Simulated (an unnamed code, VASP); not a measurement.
# Fe2P2O7 in two plane-wave programs, part 2 of 2

Wanted: the spread between two codes on one cell, functional and k mesh.

VASP 6.6.1 and the unnamed code.

So far. Step 2 (unnamed code: single point, LDA, DFT+U): The run ends at a pressure of -9.62 GPa, with forces up to 1.5 eV/Å.

### 3. VASP: single point, LDA, DFT+U

Level of this step: LDA, DFT+U (Fe d 2 eV), no spin polarisation; plane waves and PAW (Fe, P, O) (VASP).

The same cell, functional (in two slightly different forms), mesh and smearing now go to VASP, with its own data sets and cutoff.

Lines of VASP's logs that name or quote its potential files are left out.

INCAR reads:

```
SYSTEM = Fe2P2O7
PREC = Normal
ENCUT = 480
EDIFF = 1E-06
NELM = 150
ISMEAR = 0
SIGMA = 0.05
LREAL = .FALSE.
ALGO = Normal
GGA = CA
NBANDS = 45
LDAU = .TRUE.
LDAUTYPE = 2
LDAUL = 2 -1 -1
LDAUU = 2 0 0
LDAUJ = 0 0 0
LDAUPRINT = 1
LASPH = .TRUE.
LMAXMIX = 4
LORBIT = 11
LWAVE = .FALSE.
LCHARG = .FALSE.
KPAR = 2
AMIX = 0.2
BMIX = 1E-04
AMIX_MAG = 0.8
BMIX_MAG = 1E-04
```

POSCAR reads:

```
Fe2P2O7
1.0
    4.4452338928      0.0098022343      0.0228697615
   -0.8037541596      5.1011203660     -0.0094832425
   -0.7288915193     -1.4134316752      5.1229344860
Fe P O
2 2 7
Direct
    0.4843319318      0.3164194366      0.6966524948
    0.5156680682      0.6835805634      0.3033475052
    0.0928446498      0.7799942829      0.7829621338
    0.9071553502      0.2200057171      0.2170378662
    0.2821569086      0.6175228078      0.9213215895
    0.7178430914      0.3824771922      0.0786784105
    0.2805885902      0.9327297318      0.6276664447
    0.7194114098      0.0672702682      0.3723335553
    0.2147719566      0.3854355529      0.3753819963
    0.7852280434      0.6145644471      0.6246180037
    0.0000000000      0.0000000000      0.0000000000
```

KPOINTS reads:

```
Automatic mesh
0
Gamma
4 4 3
0 0 0
```

The projector-augmented-wave data sets are Fe, P and O (LDA family, release 64).

Run with:

```
$ mpirun -np 2 vasp_std
```

Numbers of over 12 decimals in the logs are rounded to 6 here.

Output:

```text
[banner, memory and clock lines left out]
running    2 mpi-ranks, on    1 nodes
 distrk:  each k-point on    1 cores,    2 groups
 distr:  one band on    1 cores,    1 groups

 POSCAR found type information on POSCAR FeP O
 POSCAR found :  3 types and      11 ions
 LDA part: xc-table for (Slater(with rela. corr.)+CA(PZ))
 , standard interpolation
 POSCAR, INCAR and KPOINTS ok, starting setup
 FFT: planning ... GRIDC
 FFT: planning ... GRID_SOFT
 FFT: planning ... GRID
 WAVECAR not read
 entering main loop
       N       E                     dE             d eps       ncg     rms          rms(c)
DAV:   1     0.756078125402E+03    0.75608E+03   -0.30141E+04  2340   0.151E+03
DAV:   2     0.176712486482E+02   -0.73841E+03   -0.68637E+03  2461   0.415E+02
DAV:   3    -0.896917915469E+02   -0.10736E+03   -0.10414E+03  2936   0.182E+02
DAV:   4    -0.941013206103E+02   -0.44095E+01   -0.43589E+01  3208   0.402E+01
DAV:   5    -0.942875646464E+02   -0.18624E+00   -0.18579E+00  3280   0.715E+00    0.378E+01
DAV:   6    -0.853405409739E+02    0.89470E+01   -0.20766E+01  3488   0.341E+01    0.270E+01
DAV:   7    -0.845100654877E+02    0.83048E+00   -0.70025E+00  3440   0.144E+01    0.162E+01
DAV:   8    -0.848313880039E+02   -0.32132E+00   -0.10194E+00  3264   0.112E+01    0.583E+00
DAV:   9    -0.849639614237E+02   -0.13257E+00   -0.67853E-01  3488   0.109E+01    0.236E+00
DAV:  10    -0.849029598362E+02    0.61002E-01   -0.30954E-01  3376   0.696E+00    0.897E-01
DAV:  11    -0.849123768044E+02   -0.94170E-02   -0.33030E-02  2976   0.125E+00    0.581E-01
DAV:  12    -0.849103630486E+02    0.20138E-02   -0.24721E-02  3504   0.131E+00    0.219E-01
DAV:  13    -0.849105840961E+02   -0.22105E-03   -0.29376E-03  3408   0.512E-01    0.104E-01
DAV:  14    -0.849106352294E+02   -0.51133E-04   -0.35170E-04  3488   0.223E-01    0.428E-02
DAV:  15    -0.849106351473E+02    0.82038E-07   -0.59652E-05  3576   0.749E-02    0.271E-02
DAV:  16    -0.849106317177E+02    0.34296E-05   -0.19607E-05  3592   0.379E-02    0.135E-02
DAV:  17    -0.849106318386E+02   -0.12082E-06   -0.28288E-06  2056   0.165E-02
   1 F= -.84910632E+02 E0= -.84910632E+02  d E =-.962722E-19
```

Parts of OUTCAR (step 3):

```text
ion  position               nearest neighbor table
   1  0.484  0.316  0.697-   7 1.97  10 2.02   6 2.09   9 2.10   5 2.12   8 2.36
   2  0.516  0.684  0.303-   8 1.97   9 2.02   5 2.09  10 2.10   6 2.12   7 2.36
   3  0.093  0.780  0.783-  10 1.52   7 1.52   5 1.52  11 1.57
   4  0.907  0.220  0.217-   9 1.52   8 1.52   6 1.52  11 1.57
   5  0.282  0.618  0.921-   3 1.52   2 2.09   1 2.12
   6  0.718  0.382  0.079-   4 1.52   1 2.09   2 2.12
   7  0.281  0.933  0.628-   3 1.52   1 1.97   2 2.36
   8  0.719  0.067  0.372-   4 1.52   2 1.97   1 2.36
   9  0.215  0.385  0.375-   4 1.52   2 2.02   1 2.10
  10  0.785  0.615  0.625-   3 1.52   1 2.02   2 2.10
  11  0.000  0.000  0.000-   3 1.57   4 1.57

  LATTYP: Found a triclinic cell.
 ALAT       =     5.1640623224
 B/A-ratio  =     1.6060563418
 C/A-ratio  =     0.8608152366
 COS(alpha) =     0.0104778754
 COS(beta)  =     0.1534725855
 COS(gamma) =     0.7784424703

 Subroutine GETGRP returns: Found  2 space group operations
 (whereof  2 operations were pure point group operations)

The static configuration has the point symmetry S_2 .

 Found     26 irreducible k-points:

   k-points           NKPTS =     26   k-points in BZ     NKDIM =     26   number of bands    NBANDS=     45

   dimension x,y,z NGX =    24 NGY =   28 NGZ =   30
   dimension x,y,z NGXF=    48 NGYF=   56 NGZF=   60

   ENCUT  =  480.0 eV  35.28 Ry    5.94 a.u.   7.94  9.23  9.58*2*pi/ulx,y,z

   NELECT =      68.0000    total number of electrons

 k-points in reciprocal lattice and weights: Automatic mesh
   0.00000000  0.00000000  0.00000000       0.021
   0.25000000 -0.00000000  0.00000000       0.042
   0.50000000 -0.00000000  0.00000000       0.021
  -0.00000000  0.25000000  0.00000000       0.042
   0.25000000  0.25000000  0.00000000       0.042
   0.50000000  0.25000000  0.00000000       0.042
  -0.25000000  0.25000000  0.00000000       0.042
  -0.00000000  0.50000000  0.00000000       0.021
   0.25000000  0.50000000  0.00000000       0.042
[...]
0.50000000 -0.25000000  0.33333333       0.042
  -0.25000000 -0.25000000  0.33333333       0.042

atom =   1  type =  1  l = 2

 onsite density matrix

spin component  1

  0.4766  0.1085  0.2342 -0.1370  0.2473
  0.1085  0.7679  0.1173  0.2929 -0.0293
  0.2342  0.1173  0.6313 -0.2225 -0.1502
 -0.1370  0.2929 -0.2225  0.4610  0.0249
  0.2473 -0.0293 -0.1502  0.0249  0.8086

spin component  2

 occupancies and eigenvectors

  o =  0.1363  v = -0.4433  0.4560 -0.1754 -0.7318  0.1708  0.0000  0.0000  0.0000  0.0000  0.0000      0.0000  0.0000  0.0000  0.0000  0.0000  0.0000  0.0000  0.0000  0.0000  0.0000
  o =  0.1363  v =  0.0000  0.0000  0.0000  0.0000  0.0000 -0.4433  0.4560 -0.1754 -0.7318  0.1708      0.0000  0.0000  0.0000  0.0000  0.0000  0.0000  0.0000  0.0000  0.0000  0.0000
  o =  0.1787  v =  0.0000  0.0000  0.0000  0.0000  0.0000 -0.6358 -0.1133  0.6106  0.2568  0.3797      0.0000  0.0000  0.0000  0.0000  0.0000  0.0000  0.0000  0.0000  0.0000  0.0000
  o =  0.1787  v = -0.6358 -0.1133  0.6106  0.2568  0.3797  0.0000  0.0000  0.0000  0.0000  0.0000      0.0000  0.0000  0.0000  0.0000  0.0000  0.0000  0.0000  0.0000  0.0000  0.0000
  o =  0.9380  v = -0.1320 -0.1204 -0.6853  0.3165  0.6310  0.0000  0.0000  0.0000  0.0000  0.0000      0.0000  0.0000  0.0000  0.0000  0.0000  0.0000  0.0000  0.0000  0.0000  0.0000
  o =  0.9380  v =  0.0000  0.0000  0.0000  0.0000  0.0000 -0.1320 -0.1204 -0.6853  0.3165  0.6310      0.0000  0.0000  0.0000  0.0000  0.0000  0.0000  0.0000  0.0000  0.0000  0.0000
  o =  0.9459  v =  0.4655 -0.4229  0.2675 -0.4815  0.5487  0.0000  0.0000  0.0000  0.0000  0.0000      0.0000  0.0000  0.0000  0.0000  0.0000  0.0000  0.0000  0.0000  0.0000  0.0000
  o =  0.9459  v =  0.0000  0.0000  0.0000  0.0000  0.0000  0.4655 -0.4229  0.2675 -0.4815  0.5487      0.0000  0.0000  0.0000  0.0000  0.0000  0.0000  0.0000  0.0000  0.0000  0.0000
  o =  0.9465  v =  0.0000  0.0000  0.0000  0.0000  0.0000 -0.4064 -0.7654 -0.2348 -0.2578 -0.3569      0.0000  0.0000  0.0000  0.0000  0.0000  0.0000  0.0000  0.0000  0.0000  0.0000
  o =  0.9465  v = -0.4064 -0.7654 -0.2348 -0.2578 -0.3569  0.0000  0.0000  0.0000  0.0000  0.0000      0.0000  0.0000  0.0000  0.0000  0.0000  0.0000  0.0000  0.0000  0.0000  0.0000

atom =   2  type =  1  l = 2

 onsite density matrix

spin component  1

spin component  2

 occupancies and eigenvectors

 average (electrostatic) potential at core
       1 -44.7355       2 -44.7355       3 -87.8402       4 -87.8402       5 -72.7609
       6 -72.7609       7 -72.5353       8 -72.5353       9 -72.8120      10 -72.8120
      11 -73.9933

 E-fermi :   4.6275

 k-point     1 :       0.0000    0.0000    0.0000
  band No.  band energies     occupation
    ...
     30       3.7870      2.00000
     31       3.8406      2.00000
     32       3.9987      2.00000
     33       4.0991      2.00000
     34       4.2744      2.00000
     35       5.5782      0.00000
     36       5.6080      0.00000
     37       5.7124      0.00000
     38       6.1170      0.00000
     39       7.8102      0.00000
    ...

 k-point     2 :       0.2500   -0.0000    0.0000
  band No.  band energies     occupation
    ...
     30       3.7828      2.00000
     31       3.8181      2.00000
     32       4.0039      2.00000
     33       4.1382      2.00000
     34       4.1970      2.00000
     35       5.6003      0.00000
     36       5.7103      0.00000
     37       5.9475      0.00000
     38       6.2940      0.00000
     39       8.6692      0.00000
    ...

 k-point     3 :       0.5000   -0.0000    0.0000
  band No.  band energies     occupation
    ...
     30       3.7957      2.00000
     31       3.8109      2.00000
     32       4.0402      2.00000
     33       4.1044      2.00000
     34       4.1330      2.00000
     35       5.6158      0.00000
     36       5.8594      0.00000
     37       6.2120      0.00000
     38       6.4634      0.00000
     39       9.8772      0.00000
    ...

 k-point     4 :      -0.0000    0.2500    0.0000
  band No.  band energies     occupation
    ...
     30       3.7531      2.00000
     31       3.9341      2.00000
     32       4.0279      2.00000
     33       4.1114      2.00000
     34       4.1690      2.00000
     35       5.5172      0.00000
     36       5.6635      0.00000
     37       5.8542      0.00000
     38       6.1808      0.00000
     39       8.5647      0.00000
    ...

 k-point     5 :       0.2500    0.2500    0.0000
  band No.  band energies     occupation
    ...
     30       3.7544      2.00000
     31       3.9498      2.00000
     32       4.0301      2.00000
     33       4.0871      2.00000
     34       4.1080      2.00000
     35       5.5138      0.00000
     36       5.7240      0.00000
     37       6.1197      0.00000
     38       6.3330      0.00000
     39       9.5331      0.00000
    ...

 k-point     6 :       0.5000    0.2500    0.0000
  band No.  band energies     occupation
    ...
     30       3.7662      2.00000
     31       3.8666      2.00000
     32       4.0476      2.00000
     33       4.1373      2.00000
     34       4.1742      2.00000
     35       5.6280      0.00000
     36       5.7823      0.00000
     37       6.0823      0.00000
     38       6.3431      0.00000
     39      10.2210      0.00000
    ...

  Total       -6.5275279     -5.7104114    -10.0199313      2.3949032     -0.5624268      0.7769076
  in kB      -89.9574294    -78.6965514   -138.0870800     33.0047365     -7.7509393     10.7067507
  external PRESSURE =    -102.2470203 kB  Pullay stress =       0.0000000 kB

  energy-cutoff  :      480.00
  volume of cell :      116.26
      direct lattice vectors                 reciprocal lattice vectors
     4.445233893  0.009802234  0.022869761     0.224666996  0.035477107  0.041753869
    -0.803754160  5.101120366 -0.009483243    -0.000709983  0.196023855  0.053982503
    -0.728891519 -1.413431675  5.122934486    -0.001004271  0.000204490  0.195114154

 POSITION                                       TOTAL-FORCE (eV/Angst)
 -----------------------------------------------------------------------------------
      1.39086      0.63417      3.57698         0.393035      1.196147     -0.657521
      1.52173      3.06332      1.55934        -0.393035     -1.196147      0.657521
     -0.78490      2.87309      4.00579         0.005970      0.535214      0.120918
      3.69749      0.82440      1.13053        -0.005970     -0.535214     -0.120918
      0.08637      1.85060      4.72047         0.539103     -0.846231      0.533268
      2.82621      1.84689      0.41585        -0.539103      0.846231     -0.533268
      0.04010      3.87355      3.21307         0.083950      0.228134     -0.338393
      2.87249     -0.17606      1.92326        -0.083950     -0.228134      0.338393
      0.37130      1.43768      1.92431         1.199194      0.202223      0.738586
      2.54128      2.25981      3.21201        -1.199194     -0.202223     -0.738586
      0.00000      0.00000      0.00000         0.000000      0.000000     -0.000000
 -----------------------------------------------------------------------------------
    total drift:                                0.000000      0.000000     -0.000000

  FREE ENERGIE OF THE ION-ELECTRON SYSTEM (eV)
  ---------------------------------------------------
  free  energy   TOTEN  =       -84.9106318386 eV

  energy  without entropy=      -84.9106318386  energy(sigma->0) =      -84.91063184

 total charge
# of ion       s       p       d       tot
------------------------------------------
    1        0.268   0.359   6.265   6.893
    2        0.268   0.359   6.265   6.893
    3        0.915   1.533   0.000   2.449
    4        0.915   1.533   0.000   2.449
    5        1.549   3.575   0.000   5.124
    6        1.549   3.575   0.000   5.124
    7        1.553   3.578   0.000   5.131
    8        1.553   3.578   0.000   5.131
    9        1.550   3.598   0.000   5.148
   10        1.550   3.598   0.000   5.148
   11        1.537   3.751   0.000   5.288
--------------------------------------------------
tot         13.210  29.037  12.531  54.778
```

This run has no spin polarisation, although Fe can carry a moment. The gap is read on the k-mesh alone, so it is an upper bound where the band edges lie off the mesh.

### 4. Comparison

Known differences besides the PAW data sets themselves: U acts on the PAW sphere in VASP and on atomic orbitals in the unnamed code, so only states and trends compare; the two LDA forms differ slightly; the data sets hold 84 valence electrons in the unnamed code (default PAW (the set named soft_2) files) and 68 in VASP; the cutoff is 420 eV in the unnamed code and 480 eV in VASP (PREC = Normal); the unnamed code makes its cores anew for this functional, VASP keeps those of its LDA data sets. Total energies have different zeros and are not compared.

Compared:

```
              quantity  unnamed   VASP  difference
        pressure (GPa)   -9.62  -10.22       +0.61
gap on the k mesh (eV)   1.231   1.126      +0.105
```

Forces on 10 of the 11 atoms, picked by the larger force of the two programs (eV/Å; atoms numbered as in POSCAR):

```
atom         unnamed x, y, z            VASP x, y, z
 Fe1    0.397, 1.249, -0.680    0.393, 1.196, -0.658
 Fe2   -0.397, -1.249, 0.680   -0.393, -1.196, 0.658
  P3     0.055, 0.522, 0.095     0.006, 0.535, 0.121
  P4  -0.055, -0.522, -0.095  -0.006, -0.535, -0.121
  O5    0.590, -0.919, 0.563    0.539, -0.846, 0.533
  O6   -0.590, 0.919, -0.563   -0.539, 0.846, -0.533
  O7    0.102, 0.287, -0.370    0.084, 0.228, -0.338
  O8   -0.102, -0.287, 0.370   -0.084, -0.228, 0.338
  O9     1.303, 0.227, 0.783     1.199, 0.202, 0.739
 O10  -1.303, -0.227, -0.783  -1.199, -0.202, -0.739
```

The forces differ by 45 meV/Å r.m.s., which is 7.6 % of the r.m.s. force of 0.59 eV/Å (both taken over all components). The unnamed code's pressure holds a Pulay correction of 1.00 GPa; VASP's holds none.

### 5. Results

| Quantity | Value |
| --- | --- |
| r.m.s. force difference (single point, LDA, DFT+U) | 7.6 % of the r.m.s. force |

In words: The r.m.s. force difference is 7.6 % of the r.m.s. force (single point, LDA, DFT+U), beyond the 3 % picked in this series as the mark of a large difference. How closely two codes agree says nothing of how well the functional describes the real material.

[Lines on the potential files, build, host, timing and source positions are cut from VASP's logs without a mark.]

[Logs are printed without paths, hosts, clocks, repeated set-up lines and the standing remarks that a program may print on its own settings, such as how far it seeks lower states.]

[Hosts, paths, dates, database ids (printed as entryN), source tags and the programs' standing remarks are cut or masked in the printed files.]
